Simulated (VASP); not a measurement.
# YPt2 (Fd-3m) in VASP: single point with PBEsol

Aim: the single point of YPt2 with PBEsol.

All numbers are computed with VASP 6.6.1; they aren't measurements. Logs are shortened: lines on timing, memory, paths and dates and some standing lists are left out, and cuts for length are marked.

**1. Starting point**

The structure is cubic, space group Fd-3m (No. 227). Conventional cell: a = 7.565 Å, b = 7.565 Å, c = 7.565 Å, α = 90.00°, β = 90.00°, γ = 90.00°. Around Y (site symmetry -43m) lie 12 Pt at 3.14 Å and 4 Y at 3.28 Å. Pt (site symmetry -3m) has 6 Pt at 2.67 Å as nearest neighbours.

**2. Single point, PBEsol**

File INCAR:

```
SYSTEM = YPt2
PREC = Accurate
ENCUT = 520
EDIFF = 1E-6
ISMEAR = 0
SIGMA = 0.0741
LREAL = .False.
LASPH = .True.
NELM = 60
ALGO = Fast
ISIF = 2
LWAVE = .False.
LCHARG = .False.
GGA = PS
NBANDS = 40
```

File KPOINTS:

```
Automatic mesh
0
Gamma
  8 8 8
  0 0 0
```

File POSCAR:

```
YPt2
1.0
    0.0000000000      3.7823658200      3.7823658200
    3.7823658200      0.0000000000      3.7823658200
    3.7823658200      3.7823658200      0.0000000000
Y Pt
2 4
Direct
    0.0000000000      0.0000000000      0.0000000000
    0.2500000000      0.2500000000      0.2500000000
    0.6250000000      0.6250000000      0.6250000000
    0.1250000000      0.6250000000      0.6250000000
    0.6250000000      0.6250000000      0.1250000000
    0.6250000000      0.1250000000      0.6250000000
```

Potentials or basis: VASP PAW PBE potentials, release 64 (Y_sv, Pt).

Command:

```console
$ cat potpaw_PBE.64/Y_sv/POTCAR potpaw_PBE.64/Pt/POTCAR > POTCAR
$ mpirun -np 1 vasp_std > vasp.out
```

OUTCAR:

```text
SYSTEM = YPt2
   PREC = Accurate
   ENCUT = 520
   EDIFF = 1E-6
   ISMEAR = 0
   LREAL = .False.
   LASPH = .True.
   NELM = 60
   ISIF = 2
   GGA = PS

 ion  position               nearest neighbor table
   1  0.000  0.000  0.000-   5 3.14   6 3.14   4 3.14   5 3.14   3 3.14   4 3.14   6 3.14   3 3.14
                             3 3.14   4 3.14   5 3.14   6 3.14   2 3.28   2 3.28   2 3.28   2 3.28
   2  0.250  0.250  0.250-   3 3.14   4 3.14   6 3.14   4 3.14   5 3.14   5 3.14   6 3.14   4 3.14
                             5 3.14   3 3.14   6 3.14   3 3.14   1 3.28   1 3.28   1 3.28   1 3.28
   3  0.625  0.625  0.625-   4 2.67   5 2.67   6 2.67   5 2.67   6 2.67   4 2.67   1 3.14   2 3.14
                             1 3.14   2 3.14   1 3.14   2 3.14
   4  0.125  0.625  0.625-   3 2.67   5 2.67   6 2.67   3 2.67   5 2.67   6 2.67   2 3.14   1 3.14
                             2 3.14   1 3.14   1 3.14   2 3.14
   5  0.625  0.625  0.125-   3 2.67   3 2.67   4 2.67   6 2.67   6 2.67   4 2.67   1 3.14   2 3.14
                             1 3.14   2 3.14   1 3.14   2 3.14
   6  0.625  0.125  0.625-   3 2.67   5 2.67   3 2.67   4 2.67   5 2.67   4 2.67   1 3.14   2 3.14
                             1 3.14   2 3.14   1 3.14   2 3.14

  LATTYP: Found a face centered cubic cell.
 ALAT       =     7.5647316400

  Lattice vectors:

 A1 = (   0.0000000000,   3.7823658200,   3.7823658200)
 A2 = (   3.7823658200,   0.0000000000,   3.7823658200)
 A3 = (   3.7823658200,   3.7823658200,   0.0000000000)

Analysis of symmetry for initial positions (statically):
=====================================================================
 Subroutine PRICEL returns:
 Original cell was already a primitive cell.

 Routine SETGRP: Setting up the symmetry group for a
 face centered cubic supercell.

 Subroutine GETGRP returns: Found 48 space group operations
 (whereof 24 operations were pure point group operations)
 out of a pool of 48 trial point group operations.

The static configuration has the point symmetry T_d .
 The point group associated with its full space group is O_h .

Analysis of symmetry for dynamics (positions and initial velocities):
=====================================================================
 Subroutine PRICEL returns:
 Original cell was already a primitive cell.

 Routine SETGRP: Setting up the symmetry group for a
 face centered cubic supercell.

 Subroutine GETGRP returns: Found 48 space group operations
 (whereof 24 operations were pure point group operations)
 out of a pool of 48 trial point group operations.

The dynamic configuration has the point symmetry T_d .
 The point group associated with its full space group is O_h .

[... 114 lines left out ...]
   POTIM  = 0.5000    time-step for ionic-motion
   TEBEG  =    0.0;   TEEND  =   0.0 temperature during run
   PSTRESS=    0.0 pullay stress
   NELECT =      62.0000    total number of electrons
   NUPDOWN=      -1.0000    fix difference up-down
   EMIN   =  10.00;   EMAX   =-10.00  energy-range for DOS
   EFERMI =   0.00;   METHOD = LEGACY
   ISMEAR =     0;   SIGMA  =   0.07  broadening in eV -4-tet -1-fermi 0-gaus
   EFERMI_NEDOS =   21; number of points for ismear=-14 and -15
   IALGO  =     68    algorithm
   IMIX   =      4    mixing-type and parameters
     AMIX     =   0.40;   BMIX     =  1.00
     AMIX_MAG =   1.60;   BMIX_MAG =  1.00
  volume/ion in A,a.u.               =      18.04       121.72
  Fermi-wavevector in a.u.,A,eV,Ry     =   1.359665  2.569394 25.152934  1.848688
  Thomas-Fermi vector in A             =   2.486393
   LORBIT       =      0    0 simple, 1 ext, 2 COOP (PROOUT), +10 PAW based schemes
   GGA     = PS    functional components
   LHFCALC =     F    Hartree Fock is set to
   AEXX    =    0.0000 exact exchange contribution
   IVDW    =     0    specifies the selected vdW correction
   LEPSILON=     F    determine dielectric tensor
   LRPA    =     F    only Hartree local field effects (RPA)
 non-spin polarized calculation
 RMM-DIIS sequential band-by-band and
 Gauss-broadening in eV      SIGMA  =   0.07
  energy-cutoff  :      520.00
  volume of cell :      108.22
 maximum number of plane-waves:      2936
   NGX = 19   NGY = 19   NGZ = 19

 number of electron      62.0000007 magnetization

 Free energy of the ion-electron system (eV)
  ---------------------------------------------------
  ext. energy  EPLUGINS =         0.00000000
  ---------------------------------------------------
  free energy    TOTEN  =       -48.13706364 eV

  energy without entropy =      -48.12803970  energy(sigma->0) =      -48.13255167

 E-fermi :   8.4780     XC(G=0): -12.3922

 val. band max:        8.4710521327   @ k =  -0.1250   0.1250   0.0000
 cond. band min:       8.4983123553   @ k =   0.2500   0.2500   0.0000
 fundamental gap:      0.0272602226
 Fermi energy:         8.4779890840

 k-point     1 :       0.0000    0.0000    0.0000
  band No.  band energies     occupation
      1     -34.1678      2.00000
      2     -34.0355      2.00000
      3     -14.3638      2.00000
      4     -14.3638      2.00000
      5     -14.3638      2.00000
      6     -13.9992      2.00000
[... 1021 lines left out ...]
     39      12.4772      0.00000
     40      13.1379      0.00000

 [... further k-points ...]

------------------------ aborting loop because EDIFF is reached ----------------------------------------

  FORCE on cell =-STRESS in cart. coord.  units (eV):
  Direction    XX          YY          ZZ          XY          YZ          ZX
  --------------------------------------------------------------------------------------
  -------------------------------------------------------------------------------------
  Total        1.2767334      1.2767334      1.2767334      0.0000000     -0.0000000     -0.0000000
  in kB       18.9012359     18.9012359     18.9012359      0.0000000     -0.0000000     -0.0000000
  external PRESSURE =      18.9012359 kB  Pullay stress =       0.0000000 kB

 VOLUME and BASIS-vectors are now :
 -----------------------------------------------------------------------------
  energy-cutoff  :      520.00
  volume of cell :      108.22
      direct lattice vectors                 reciprocal lattice vectors
     0.000000000  3.782365820  3.782365820    -0.132192396  0.132192396  0.132192396
     3.782365820  0.000000000  3.782365820     0.132192396 -0.132192396  0.132192396
     3.782365820  3.782365820  0.000000000     0.132192396  0.132192396 -0.132192396

 POSITION                                       TOTAL-FORCE (eV/Angst)
 -----------------------------------------------------------------------------------
      0.00000      0.00000      0.00000         0.000000      0.000000      0.000000
      1.89118      1.89118      1.89118        -0.000000     -0.000000     -0.000000
      4.72796      4.72796      4.72796        -0.000000     -0.000000     -0.000000
      4.72796      2.83677      2.83677        -0.000000     -0.000000     -0.000000
      2.83677      2.83677      4.72796        -0.000000     -0.000000     -0.000000
      2.83677      4.72796      2.83677        -0.000000     -0.000000     -0.000000
 -----------------------------------------------------------------------------------
    total drift:                                0.000000      0.000000      0.000000

  FREE ENERGIE OF THE ION-ELECTRON SYSTEM (eV)
  ---------------------------------------------------
  free  energy   TOTEN  =       -48.1370636442 eV

  energy  without entropy=      -48.1280396987  energy(sigma->0) =      -48.13255167
```

stdout:

```text
POSCAR found type information on POSCAR Y Pt
 POSCAR found :  2 types and       6 ions
 scaLAPACK will be used
 -----------------------------------------------------------------------------
|                                                                             |
|                                                                             |
|     You enforced a specific xc type in the INCAR file but a different       |
|     I HOPE YOU KNOW WHAT YOU ARE DOING!                                     |
|                                                                             |
 -----------------------------------------------------------------------------

 LDA part: xc-table for (Slater+PW92), standard interpolation
 POSCAR, INCAR and KPOINTS ok, starting setup
 FFT: planning ... GRIDC
 FFT: planning ... GRID_SOFT
 FFT: planning ... GRID
 WAVECAR not read
 entering main loop
WARNING in EDDRMM: call to ZHEGV failed, returncode =   6  3     34
WARNING in EDDRMM: call to ZHEGV failed, returncode =   6  3     31
```

Wall time 2.3 min (1 thread of Intel Xeon Platinum 8488C (Sapphire Rapids), shared host); peak memory 0.31 GiB.

Results:

```
Free energy            : -48.1371 eV
Pressure               : 1.9 GPa
Band gap on the k mesh : none (metal or under the smearing width)
```

Caveat: the PAW data sets were made with another functional, which shifts forces and pressure a little.
